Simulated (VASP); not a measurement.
# LiMnPO4 (Fdd2) in VASP: electric field gradients with PBEsol+U

Aim: the electric field gradients of LiMnPO4 with PBEsol+U.

All numbers are computed with VASP 6.6.1; they aren't measurements. Logs are shortened: lines on timing, memory, paths and dates and some standing lists are left out, and cuts for length are marked.

## (1) The crystal as given

It takes space group Fdd2 (No. 43, orthorhombic). The conventional cell has a = 5.764 Å, b = 11.315 Å, c = 9.471 Å, α = 90.00°, β = 90.00°, γ = 90.00°. Mn (site symmetry 2) is surrounded by 6 O at 2.08 to 2.34 Å. Around P (site symmetry 2) lie 4 O at 1.55 to 1.57 Å. O (site symmetry 1) has 1 P at 1.55 Å as nearest neighbours. O (site symmetry 1) has 1 P at 1.57 Å as nearest neighbours. Around Li (site symmetry 2) lie 6 O at 2.10 to 2.39 Å.

Measurements of this composition are mostly on another form, of space group No. 62.

## (2) Electric field gradients, PBEsol+U, collinear spin, typed start

INCAR reads:

```
SYSTEM = LiMnPO4
  PREC = Accurate
  ENCUT = 520
  EDIFF = 1E-8
  ISMEAR = -1
  SIGMA = 0.02
  LREAL = .False.
  LASPH = .True.
  NELM = 150
  ALGO = Normal
  ISIF = 2
  LWAVE = .False.
  LCHARG = .False.
  ISPIN = 2
  MAGMOM = -4.1 4.1 0 0 0 0 0 0 0 0 0 0 0 0
  LORBIT = 11
  LMAXMIX = 4
  LDAU = .True.
  LDAUTYPE = 2
  LDAUL = 2 -1 -1 -1
  LDAUU = 3.9 0 0 0
  LDAUJ = 0 0 0 0
  LDAUPRINT = 1
  GGA = PS
  LEFG = .True.
  NBANDS = 62
  KPAR = 4
```

KPOINTS reads:

```
regular mesh
0
Gamma
  5 5 5
  0 0 0
```

POSCAR reads:

```
LiMnPO4
1.0
    0.0000000000      5.6575540000      4.7354900000
    2.8821240000      0.0000000000      4.7354900000
    2.8821240000      5.6575540000      0.0000000000
Mn P O Li
2 2 8 2
Direct
    0.1863206882      0.1863206882      0.3136793118
    0.9363206882      0.9363206882      0.0636793118
    0.6204128161      0.6204128161      0.3795871839
    0.8704128161      0.8704128161      0.6295871839
    0.4360896659      0.6132699960      0.7111621593
    0.9478544108      0.5029605004      0.2062853881
    0.5388378407      0.0105218212      0.8139103341
    0.0437146119      0.9071002994      0.3021455892
    0.5029605004      0.9478544108      0.3428997006
    0.6132699960      0.4360896659      0.2394781788
    0.0105218212      0.5388378407      0.6367300040
    0.9071002994      0.0437146119      0.7470394996
    0.5681569225      0.5681569225      0.9318430775
    0.3181569225      0.3181569225      0.6818430775
```

Potentials or basis: VASP PAW PBE potentials, release 64 (Mn_pv, P, O, Li_sv).

Started as:

```bash
> cat potpaw_PBE.64/Mn_pv/POTCAR potpaw_PBE.64/P/POTCAR potpaw_PBE.64/O/POTCAR potpaw_PBE.64/Li_sv/POTCAR > POTCAR
> mpirun -np 4 vasp_std > vasp.out
```

OUTCAR:

```text
SYSTEM = LiMnPO4
   PREC = Accurate
   ENCUT = 520
   EDIFF = 1E-8
   ISMEAR = -1
   LREAL = .False.
   LASPH = .True.
   NELM = 150
   ISIF = 2
   ISPIN = 2
   LORBIT = 11
   GGA = PS

 ion  position               nearest neighbor table
   1  0.186  0.186  0.314-   9 2.08   6 2.08   7 2.28  11 2.28   8 2.34  12 2.34   4 2.99
   2  0.936  0.936  0.064-  12 2.08   8 2.08  10 2.28   5 2.28   6 2.34   9 2.34   3 2.99
   3  0.620  0.620  0.380-   5 1.55  10 1.55   6 1.57   9 1.57   2 2.99
   4  0.870  0.870  0.630-  11 1.55   7 1.55   8 1.57  12 1.57   1 2.99
   5  0.436  0.613  0.711-   3 1.55  13 2.10   2 2.28
   6  0.948  0.503  0.206-   3 1.57   1 2.08   2 2.34
   7  0.539  0.011  0.814-   4 1.55  14 2.10   1 2.28
   8  0.044  0.907  0.302-   4 1.57   2 2.08   1 2.34
   9  0.503  0.948  0.343-   3 1.57   1 2.08   2 2.34
  10  0.613  0.436  0.239-   3 1.55  13 2.10   2 2.28
  11  0.011  0.539  0.637-   4 1.55  14 2.10   1 2.28
  12  0.907  0.044  0.747-   4 1.57   2 2.08   1 2.34
  13  0.568  0.568  0.932-   5 2.10  10 2.10
  14  0.318  0.318  0.682-   7 2.10  11 2.10

  LATTYP: Found a face centered orthorhombic cell.
 ALAT       =     5.7642480000
 B/A-ratio  =     1.6430556076
 C/A-ratio  =     1.9629807739

  Lattice vectors:

 A1 = (  -0.0000000000,   5.6575540000,   4.7354900000)
 A2 = (  -2.8821240000,   5.6575540000,   0.0000000000)
 A3 = (  -2.8821240000,   0.0000000000,   4.7354900000)

Analysis of symmetry for initial positions (statically):
=====================================================================
 Subroutine PRICEL returns:
 Original cell was already a primitive cell.

 Routine SETGRP: Setting up the symmetry group for a
 face centered orthorhombic supercell.

 Subroutine GETGRP returns: Found  4 space group operations
 (whereof  2 operations were pure point group operations)
 out of a pool of  8 trial point group operations.

The static configuration has the point symmetry C_2 .
 The point group associated with its full space group is C_2v.

Analysis of symmetry for dynamics (positions and initial velocities):
=====================================================================
 Subroutine PRICEL returns:
 Original cell was already a primitive cell.

 Routine SETGRP: Setting up the symmetry group for a
 face centered orthorhombic supercell.

 Subroutine GETGRP returns: Found  4 space group operations
 (whereof  2 operations were pure point group operations)
 out of a pool of  8 trial point group operations.

The dynamic configuration has the point symmetry C_2 .
 The point group associated with its full space group is C_2v.
[... 3201 lines left out ...]
 ion       V_xx      V_yy      V_zz      V_xy      V_xz      V_yz
---------------------------------------------------------------------
   1      12.579   -62.488    49.910    10.984     0.006     0.003
   2      12.578   -62.488    49.909   -10.982     0.007     0.003
   3      -2.882     9.972    -7.090   -13.046    -0.000    -0.000
   4      -2.883     9.973    -7.090    13.046     0.000    -0.001
   5       9.673    -4.229    -5.445    24.642   -60.246   -30.046
   6     -23.606     4.143    19.463   -36.555   -46.632    29.049
   7       9.673    -4.228    -5.445   -24.639   -60.245    30.049
   8     -23.605     4.142    19.462    36.558   -46.632   -29.047
   9     -23.606     4.144    19.462   -36.555    46.635   -29.047
  10       9.673    -4.228    -5.446    24.642    60.249    30.049
  11       9.673    -4.228    -5.446   -24.638    60.248   -30.046
  12     -23.606     4.144    19.462    36.559    46.635    29.050
  13       0.786    -1.609     0.823     0.112    -0.001     0.004
  14       0.786    -1.609     0.823    -0.105    -0.001     0.004
---------------------------------------------------------------------

 Electric field gradients after diagonalization (V/A^2)
 (convention: |V_zz| > |V_xx| > |V_yy|)
----------------------------------------------------------------------
 ion       V_xx      V_yy      V_zz     asymmetry (V_yy - V_xx)/ V_zz
----------------------------------------------------------------------
   1      49.910    14.153   -64.062       0.558
   2      49.909    14.152   -64.061       0.558
   3     -10.998    -7.090    18.088       0.216
   4     -10.998    -7.090    18.088       0.216
   5     -59.500   -20.796    80.296       0.482
   6     -58.572   -18.235    76.807       0.525
   7     -59.501   -20.794    80.295       0.482
   8     -58.574   -18.234    76.808       0.525
   9     -58.575   -18.233    76.808       0.525
  10     -59.504   -20.795    80.300       0.482
  11     -59.504   -20.792    80.296       0.482
  12     -58.576   -18.236    76.812       0.525
  13       0.823     0.791    -1.614       0.020
  14       0.823     0.790    -1.613       0.020
----------------------------------------------------------------------

           NMR quadrupolar parameters

 Cq : quadrupolar parameter    Cq=e*Q*V_zz/h
 eta: asymmetry parameters     (V_yy - V_xx)/ V_zz
 Q  : nuclear electric quadrupole moment in mb (millibarn)
----------------------------------------------------------------------
 ion       Cq(MHz)       eta       Q (mb)
----------------------------------------------------------------------
   1      -0.155       0.558       1.000
   2      -0.155       0.558       1.000
   3       0.044       0.216       1.000
   4       0.044       0.216       1.000
   5       0.194       0.482       1.000
   6       0.186       0.525       1.000
   7       0.194       0.482       1.000
   8       0.186       0.525       1.000
   9       0.186       0.525       1.000
  10       0.194       0.482       1.000
  11       0.194       0.482       1.000
  12       0.186       0.525       1.000
  13      -0.004       0.020       1.000
  14      -0.004       0.020       1.000
----------------------------------------------------------------------

 total charge

# of ion       s       p       d       tot
------------------------------------------
    1        0.187   6.161   4.924  11.272
    2        0.187   6.161   4.924  11.272
    3        0.918   1.506   0.000   2.424
    4        0.918   1.506   0.000   2.424
    5        1.560   3.562   0.000   5.122
    6        1.559   3.572   0.000   5.130
    7        1.560   3.562   0.000   5.122
    8        1.559   3.572   0.000   5.130
    9        1.559   3.572   0.000   5.130
   10        1.560   3.562   0.000   5.122
   11        1.560   3.562   0.000   5.122
   12        1.559   3.572   0.000   5.130
   13        2.007   0.036   0.000   2.043
   14        2.007   0.036   0.000   2.043
--------------------------------------------------
tot         18.698  43.941   9.848  72.486

 magnetization (x)

# of ion       s       p       d       tot
------------------------------------------
    1       -0.027  -0.025  -4.571  -4.623
    2        0.027   0.025   4.571   4.623
    3       -0.000   0.001   0.000   0.001
    4        0.000  -0.001   0.000  -0.001
    5        0.003   0.012   0.000   0.015
    6        0.000   0.004   0.000   0.004
    7       -0.003  -0.012   0.000  -0.015
    8       -0.000  -0.004   0.000  -0.004
    9        0.000   0.004   0.000   0.004
   10        0.003   0.012   0.000   0.015
   11       -0.003  -0.012   0.000  -0.015
   12       -0.000  -0.004   0.000  -0.004
   13        0.000   0.000   0.000   0.000
   14       -0.000  -0.000   0.000  -0.000
--------------------------------------------------
tot          0.000   0.000   0.000   0.000
```

It took 7.2 min on 4 MPI ranks of AMD EPYC 7R43 (Zen 3), shared host; peak memory 0.63 GiB.

Results:

| Quantity | Value |
| --- | --- |
| Free energy | -103.9193 eV |
| Largest force | 0.076 eV/Å |
| Band gap on the k mesh | 3.56 eV, indirect (least direct gap 3.97 eV) |
| Net moment | 0.00 μB per cell |
| Site moments | Mn -4.62, +4.62; P +0.00, -0.00; O +0.01, +0.00, -0.01, -0.00; Li +0.00, -0.00 μB |
| Valence electrons inside the program's atomic spheres | Mn 11.27; P 2.42; O 5.12, 5.13; Li 2.04 |

Forces on the atoms (eV/Å):
```
Mn   0.000  0.000 -0.032
Mn   0.000  0.000 -0.032
P    0.000  0.000  0.053
P    0.000  0.000  0.053
O    0.053  0.003 -0.054
O   -0.013  0.057  0.045
O    0.053 -0.003 -0.054
O   -0.013 -0.057  0.045
O    0.013 -0.057  0.045
O   -0.053 -0.003 -0.054
O   -0.053  0.003 -0.054
O    0.013  0.057  0.045
Li   0.000  0.000 -0.004
Li   0.000  0.000 -0.004
```

Electric field gradients, principal values (V/Å²):
| atom | Vxx | Vyy | Vzz |
| --- | --- | --- | --- |
| 1 Mn | 14.153 | 49.910 | -64.062 |
| 2 Mn | 14.152 | 49.909 | -64.061 |
| 3 P | -7.090 | -10.998 | 18.088 |
| 4 P | -7.090 | -10.998 | 18.088 |
| 5 O | -20.796 | -59.500 | 80.296 |
| 6 O | -18.235 | -58.572 | 76.807 |
| 7 O | -20.794 | -59.501 | 80.295 |
| 8 O | -18.234 | -58.574 | 76.808 |
| 9 O | -18.233 | -58.575 | 76.808 |
| 10 O | -20.795 | -59.504 | 80.300 |
| 11 O | -20.792 | -59.504 | 80.296 |
| 12 O | -18.236 | -58.576 | 76.812 |
| 13 Li | 0.791 | 0.823 | -1.614 |
| 14 Li | 0.790 | 0.823 | -1.613 |

Eigenvalues of the final occupation matrices:
| site | spin | trace | eigenvalues |
| --- | --- | --- | --- |
| site 1 d | 1 | 0.18 | 0.02 0.02 0.02 0.04 0.08 |
| site 1 d | 2 | 4.76 | 0.94 0.94 0.94 0.96 0.98 |
| site 2 d | 1 | 4.76 | 0.94 0.94 0.94 0.96 0.98 |
| site 2 d | 2 | 0.18 | 0.02 0.02 0.02 0.04 0.08 |

Caveat: the PAW data sets were made with another functional, which shifts forces and pressure a little; an odd mesh through Γ misses points on the zone boundary, where band edges often lie.
